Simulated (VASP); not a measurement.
# Dynamics of MoS2 at finite temperature, part 4 of 4

Wanted: temperature, pressure and structure of MoS2 along a short trajectory. The start is a cell from a database of measured crystal structures.

VASP 6.6.1; PBE, no spin polarisation; plane waves and PAW (Mo, S).

So far. Step 2 (Relax the host): An edge changed by 9 % against the database cell. Without a dispersion term, weakly bound directions of a crystal swell by this much or more. Step 3 (Relax the host again, on a new basis): The run ended after 18 ionic steps, 0.003 eV below its first step, once forces and stress met EDIFFG = -0.02.

The database entry behind the starting cell differs from later determinations by our own check (about 0.3 % long), so it need not match the best structure at ambient conditions.

## 4. Molecular dynamics (continued)

From OUTCAR (step 4):

```text
 Found      1 irreducible k-points:

   k-points           NKPTS =      1   k-points in BZ     NKDIM =      1   number of bands    NBANDS=     96

   dimension x,y,z NGX =    24 NGY =   24 NGZ =   50
   dimension x,y,z NGXF=    48 NGYF=   48 NGZF=  100

   ENCUT  =  220.0 eV  16.17 Ry    4.02 a.u.   7.70  7.70 16.65*2*pi/ulx,y,z

   NELECT =     144.0000    total number of electrons

 E-fermi :   5.0446

 k-point     1 :       0.0000    0.0000    0.0000
  band No.  band energies     occupation
    ...
     68       3.2774      2.00000
     69       3.3327      2.00000
     70       3.3617      2.00000
     71       3.5602      2.00000
     72       4.1878      2.00000
     73       5.9238      0.00000
     74       5.9645      0.00000
     75       6.0887      0.00000
     76       6.1008      0.00000
     77       6.1387      0.00000
    ...

  Total      -12.2503646    -11.7575927     -6.7931123     -0.1777030      1.1046424      5.3871568
  in kB      -40.6146215    -38.9808952    -22.5217530     -0.5891531      3.6623101     17.8604752
  external PRESSURE =     -34.0390899 kB  Pullay stress =       0.0000000 kB

  energy-cutoff  :      220.00
  volume of cell :      483.26
      direct lattice vectors                 reciprocal lattice vectors
     6.367326388  0.000000000  0.000000000     0.157051789  0.090673893  0.000000000
    -3.183663194  5.514266406  0.000000000     0.000000000  0.181347785  0.000000000
     0.000000000  0.000000000 13.763609076     0.000000000  0.000000000  0.072655362

 POSITION                                       TOTAL-FORCE (eV/Angst)
 -----------------------------------------------------------------------------------
      1.27712      0.86522     10.40759         0.213419     -0.687927     -0.500717
     -0.29930      3.56706     10.36806         0.340894     -0.174321      1.131407
      4.43651      0.81727     10.28007         0.222300     -0.044092     -1.234530
      2.84759      3.52905     10.25635         0.546152      0.953236     -0.973979
      0.34892      1.93374      3.48605        -0.130030     -0.234632     -0.330962
     -1.30391      4.70715      3.46034         0.947212     -0.105827     -0.804815
      3.47193      1.97145      3.43816         0.609443     -0.639630      0.985878
      1.91265      4.67495      3.37543         0.065621      0.567349      0.062590
      1.88348      0.98740      5.08220         0.423556      0.315596     -0.234884
      0.35986      3.72821      5.01636        -0.341510      0.833718      0.237811
      5.13926      0.96657      5.05736        -0.742507      0.245763     -0.581481
      3.41938      3.88800      4.99234         0.402097     -0.998784      0.513631
     -0.43562      1.61458     11.94400         0.621013      1.168834      0.187473
     -2.02762      4.46144     11.93271         0.696393      0.012100     -0.184153
      2.91630      1.80464     11.87331        -0.166705     -0.443960      0.753453
      1.36390      4.54701     11.87369        -0.605173     -0.593532      0.121897
      1.86197      1.08128      1.84840         0.350988     -0.561614      0.233175
      0.35314      3.73546      1.82504        -0.802805      0.119831      0.249103
      5.16959      1.05792      1.86094        -0.710506      0.017674      0.013738
      3.53871      3.74123      1.84364        -0.195484      0.373345     -0.340180
     -0.24335      1.77621      8.77131        -0.495516     -0.238587     -0.044748
     -1.78922      4.54414      8.82250        -1.008654     -0.051036     -0.492124
      2.84168      1.67365      8.65258        -0.189819      0.230774      0.628789
      1.24692      4.47999      8.65976        -0.048763     -0.085023      0.612977
 -----------------------------------------------------------------------------------
    total drift:                                0.001614     -0.020746      0.009351

  FREE ENERGIE OF THE ION-ELECTRON SYSTEM (eV)
  ---------------------------------------------------
  free  energy   TOTEN  =      -167.0419793625 eV

  energy  without entropy=     -167.0419791259  energy(sigma->0) =     -167.04197924

[... 3 further parts left out ...]
```

CONTCAR:

```
MoS2
   1.00000000000000
     6.3673263880000004    0.0000000000000000    0.0000000000000000
    -3.1836631940000002    5.5142664062000000    0.0000000000000000
     0.0000000000000000    0.0000000000000000   13.7636090761999998
  Mo              S
     8    16
Direct
     0.2790274277256946    0.1569054178718737    0.7561673266659822
     0.2764334837811425    0.6468786019776114    0.7532952621081218
     0.7708673297803550    0.1482095901204635    0.7469024225965579
     0.7672127385487022    0.6399858316877856    0.7451791277926938
     0.2301381294577488    0.3506789365842100    0.2532798633108754
     0.2220344404658670    0.8536320245574942    0.2514121129108400
     0.7240324598617913    0.3575185072590132    0.2498010885496039
     0.7242807235593696    0.8477922319361489    0.2452430549607949
     0.3853352034447455    0.1790628393892641    0.3692493184094180
     0.3945669962765487    0.6761022176455583    0.3644654114185716
     0.8947718150169673    0.1752848146983854    0.3674443235517292
     0.8895594827476851    0.7050806827496834    0.3627201620651315
     0.0779849029816041    0.2927999906479594    0.8677957742211727
     0.0860942798680037    0.8090719798395906    0.8669752300197429
     0.6216430553854272    0.3272673744409392    0.8626598147671558
     0.6264979074014569    0.8245896604816049    0.8626873251920063
     0.3904687249619839    0.1960873314096984    0.1342960612582344
     0.3941699048743481    0.6774171215374090    0.1325992103421896
     0.9078187073757290    0.1918518154254731    0.1352075051276956
     0.8949936487345191    0.6784645695007636    0.1339504457761896
     0.1228367017072804    0.3221114357760808    0.6372829295886941
     0.1310350280003461    0.8240694874004588    0.6410018757872571
     0.5980467379667572    0.3035125349452059    0.6286560356671157
     0.6020486428760997    0.8124355997666096    0.6291781009631408
```

The trajectory, sampled:

| time (fs) | T (K) | potential (meV/atom) | conserved (meV/atom) |
| --- | --- | --- | --- |
| 2.0 | 600 | 0.0 | 0.00 |
| 36.0 | 278 | 39.9 | 0.09 |
| 68.0 | 294 | 37.9 | 0.02 |
| 102.0 | 347 | 31.3 | -0.02 |
| 134.0 | 300 | 37.1 | 0.01 |
| 168.0 | 448 | 18.7 | -0.12 |
| 202.0 | 267 | 41.2 | -0.07 |
| 234.0 | 279 | 39.5 | -0.15 |
| 268.0 | 409 | 23.4 | -0.24 |
| 300.0 | 255 | 42.6 | -0.14 |
| 334.0 | 379 | 27.1 | -0.27 |
| 368.0 | 318 | 34.5 | -0.30 |
| 400.0 | 192 | 50.2 | -0.28 |
| 434.0 | 401 | 24.2 | -0.44 |
| 466.0 | 284 | 38.7 | -0.37 |
| 500.0 | 396 | 24.7 | -0.50 |

Mean square displacement at the end: Mo 0.12 Å², S 0.12 Å².

Positions (Å) and forces (eV/Å) at 500.0 fs:

```xyz
24
Lattice="6.367 0.000 0.000 -3.184 5.514 0.000 0.000 0.000 13.764" Properties=species:S:1:pos:R:3:forces:R:3 pbc="T T T"
Mo    1.277    0.865   10.408    0.213   -0.688   -0.501
Mo   -0.299    3.567   10.368    0.341   -0.174    1.131
Mo    4.437    0.817   10.280    0.222   -0.044   -1.235
Mo    2.848    3.529   10.256    0.546    0.953   -0.974
Mo    0.349    1.934    3.486   -0.130   -0.235   -0.331
Mo   -1.304    4.707    3.460    0.947   -0.106   -0.805
Mo    3.472    1.971    3.438    0.609   -0.640    0.986
Mo    1.913    4.675    3.375    0.066    0.567    0.063
S     1.883    0.987    5.082    0.424    0.316   -0.235
S     0.360    3.728    5.016   -0.342    0.834    0.238
S     5.139    0.967    5.057   -0.743    0.246   -0.581
S     3.419    3.888    4.992    0.402   -0.999    0.514
S    -0.436    1.615   11.944    0.621    1.169    0.187
S    -2.028    4.461   11.933    0.696    0.012   -0.184
S     2.916    1.805   11.873   -0.167   -0.444    0.753
S     1.364    4.547   11.874   -0.605   -0.594    0.122
S     1.862    1.081    1.848    0.351   -0.562    0.233
S     0.353    3.735    1.825   -0.803    0.120    0.249
S     5.170    1.058    1.861   -0.711    0.018    0.014
S     3.539    3.741    1.844   -0.195    0.373   -0.340
S    -0.243    1.776    8.771   -0.496   -0.239   -0.045
S    -1.789    4.544    8.822   -1.009   -0.051   -0.492
S     2.842    1.674    8.653   -0.190    0.231    0.629
S     1.247    4.480    8.660   -0.049   -0.085    0.613
```

Numbers from this step:

```yaml
electronic_cycles: 1022
electrons: 144
mean_temperature_over_the_second_half: 327.5 K
mean_potential_energy_over_the_second_half: -6.951 eV/atom
drift_of_conserved_energy: -1.164 meV/atom/ps
```

Second half of the stage. The pair distribution g(r) by r; read off at these points:

| r (Å) | S-S | S-Mo | Mo-Mo |
| --- | --- | --- | --- |
| 0.04 | 0 | 0 | 0 |
| 0.21 | 0 | 0 | 0 |
| 0.47 | 0 | 0 | 0 |
| 0.64 | 0 | 0 | 0 |
| 0.90 | 0 | 0 | 0 |
| 1.07 | 0 | 0 | 0 |
| 1.24 | 0 | 0 | 0 |
| 1.50 | 0 | 0 | 0 |
| 1.67 | 0 | 0 | 0 |
| 1.84 | 0 | 0 | 0 |
| 2.10 | 0 | 0 | 0 |
| 2.27 | 0 | 0.149 | 0 |
| 2.53 | 0 | 4.28 | 0 |
| 2.70 | 0 | 0 | 0 |
| 2.87 | 0.332 | 0 | 0 |
| 3.13 | 5.14 | 0 | 11.7 |
| 3.21 | 5.41 | 0 | 20.3 |
| 3.30 | 3.03 | 0 | 1.01 |
| 3.47 | 0.445 | 0 | 0 |
| 3.73 | 0.165 | 0.039 | 0 |
| 3.90 | 0.684 | 1.81 | 0 |
| 4.16 | 0.608 | 0.818 | 0 |
| 4.33 | 1.60 | 0 | 0 |
| 4.50 | 3.18 | 0 | 0 |
| 4.76 | 0.121 | 0 | 0 |
| 4.93 | 0.365 | 0.564 | 0 |
| 5.10 | 0.602 | 5.05 | 0 |
| 5.36 | 0.454 | 0.645 | 0 |
| 5.53 | 2.49 | 0.093 | 8.84 |
| 5.79 | 0.54 | 0.366 | 0 |
| 5.96 | 0.114 | 0.972 | 0 |

From every step, with the plain mean of all displacements taken off; figures from the saved frames alone differ a little. Mean square displacement against time:

| time (fs) | Mo (Å²) | S (Å²) |
| --- | --- | --- |
| 20 | 0.00265 | 0.0142 |
| 40 | 0.00975 | 0.0200 |
| 60 | 0.0203 | 0.0154 |
| 80 | 0.021 | 0.0242 |
| 100 | 0.0174 | 0.0282 |
| 120 | 0.0181 | 0.0290 |
| 140 | 0.0196 | 0.028 |
| 160 | 0.0213 | 0.0249 |
| 180 | 0.0287 | 0.0312 |
| 200 | 0.0407 | 0.0449 |
| 220 | 0.0484 | 0.0582 |
| 240 | 0.0541 | 0.0666 |
| 260 | 0.0589 | 0.061 |
| 280 | 0.0609 | 0.0643 |
| 300 | 0.0630 | 0.0743 |
| 320 | 0.0698 | 0.0713 |
| 340 | 0.0762 | 0.0814 |
| 360 | 0.083 | 0.0982 |
| 380 | 0.0958 | 0.105 |
| 400 | 0.108 | 0.108 |
| 420 | 0.108 | 0.107 |
| 440 | 0.104 | 0.112 |
| 460 | 0.107 | 0.118 |
| 480 | 0.112 | 0.117 |

## 5. Summary of results

* stage 1 (nve, 600 to 600 K): mean temperature over the second half 328 K

What this shows: Over the second half of the last stage the temperature averages 328 K (started at 600 K, with no thermostat). The stage lasts 498 fs, and over its second half the mean square displacements average 0.088 Å² for Mo and 0.094 Å² for S. The run is short and the cell small, so averages carry sampling noise and a crystal can overheat past its melting point. Pair distances beyond half the cell's width count periodic images.

Measured cost of the runs behind these results (VASP, PBE, MoS2), all on 4 MPI ranks of AMD EPYC 7R43 (Zen 3), shared host:

| run | atoms | k-mesh | cutoff | runs | wall time |
| --- | --- | --- | --- | --- | --- |
| cell relaxation | 6 | 7×7×2 | 350 eV | 2 | 83 to 95 s each |
| dynamics of 250 steps | 24 | 1×1×1 | 220 eV | 1 | 11 min |

[Lines on the potential files, build, host, timing and source positions are cut from VASP's logs without a mark.]

[Logs are printed without paths, hosts, clocks, repeated set-up lines and the standing remarks that a program may print on its own settings, such as how far it seeks lower states.]

[Hosts, paths, dates, database ids (printed as entryN), source tags and the programs' standing remarks are cut or masked in the printed files.]

[Runs that stopped without an error message from VASP are left out.]
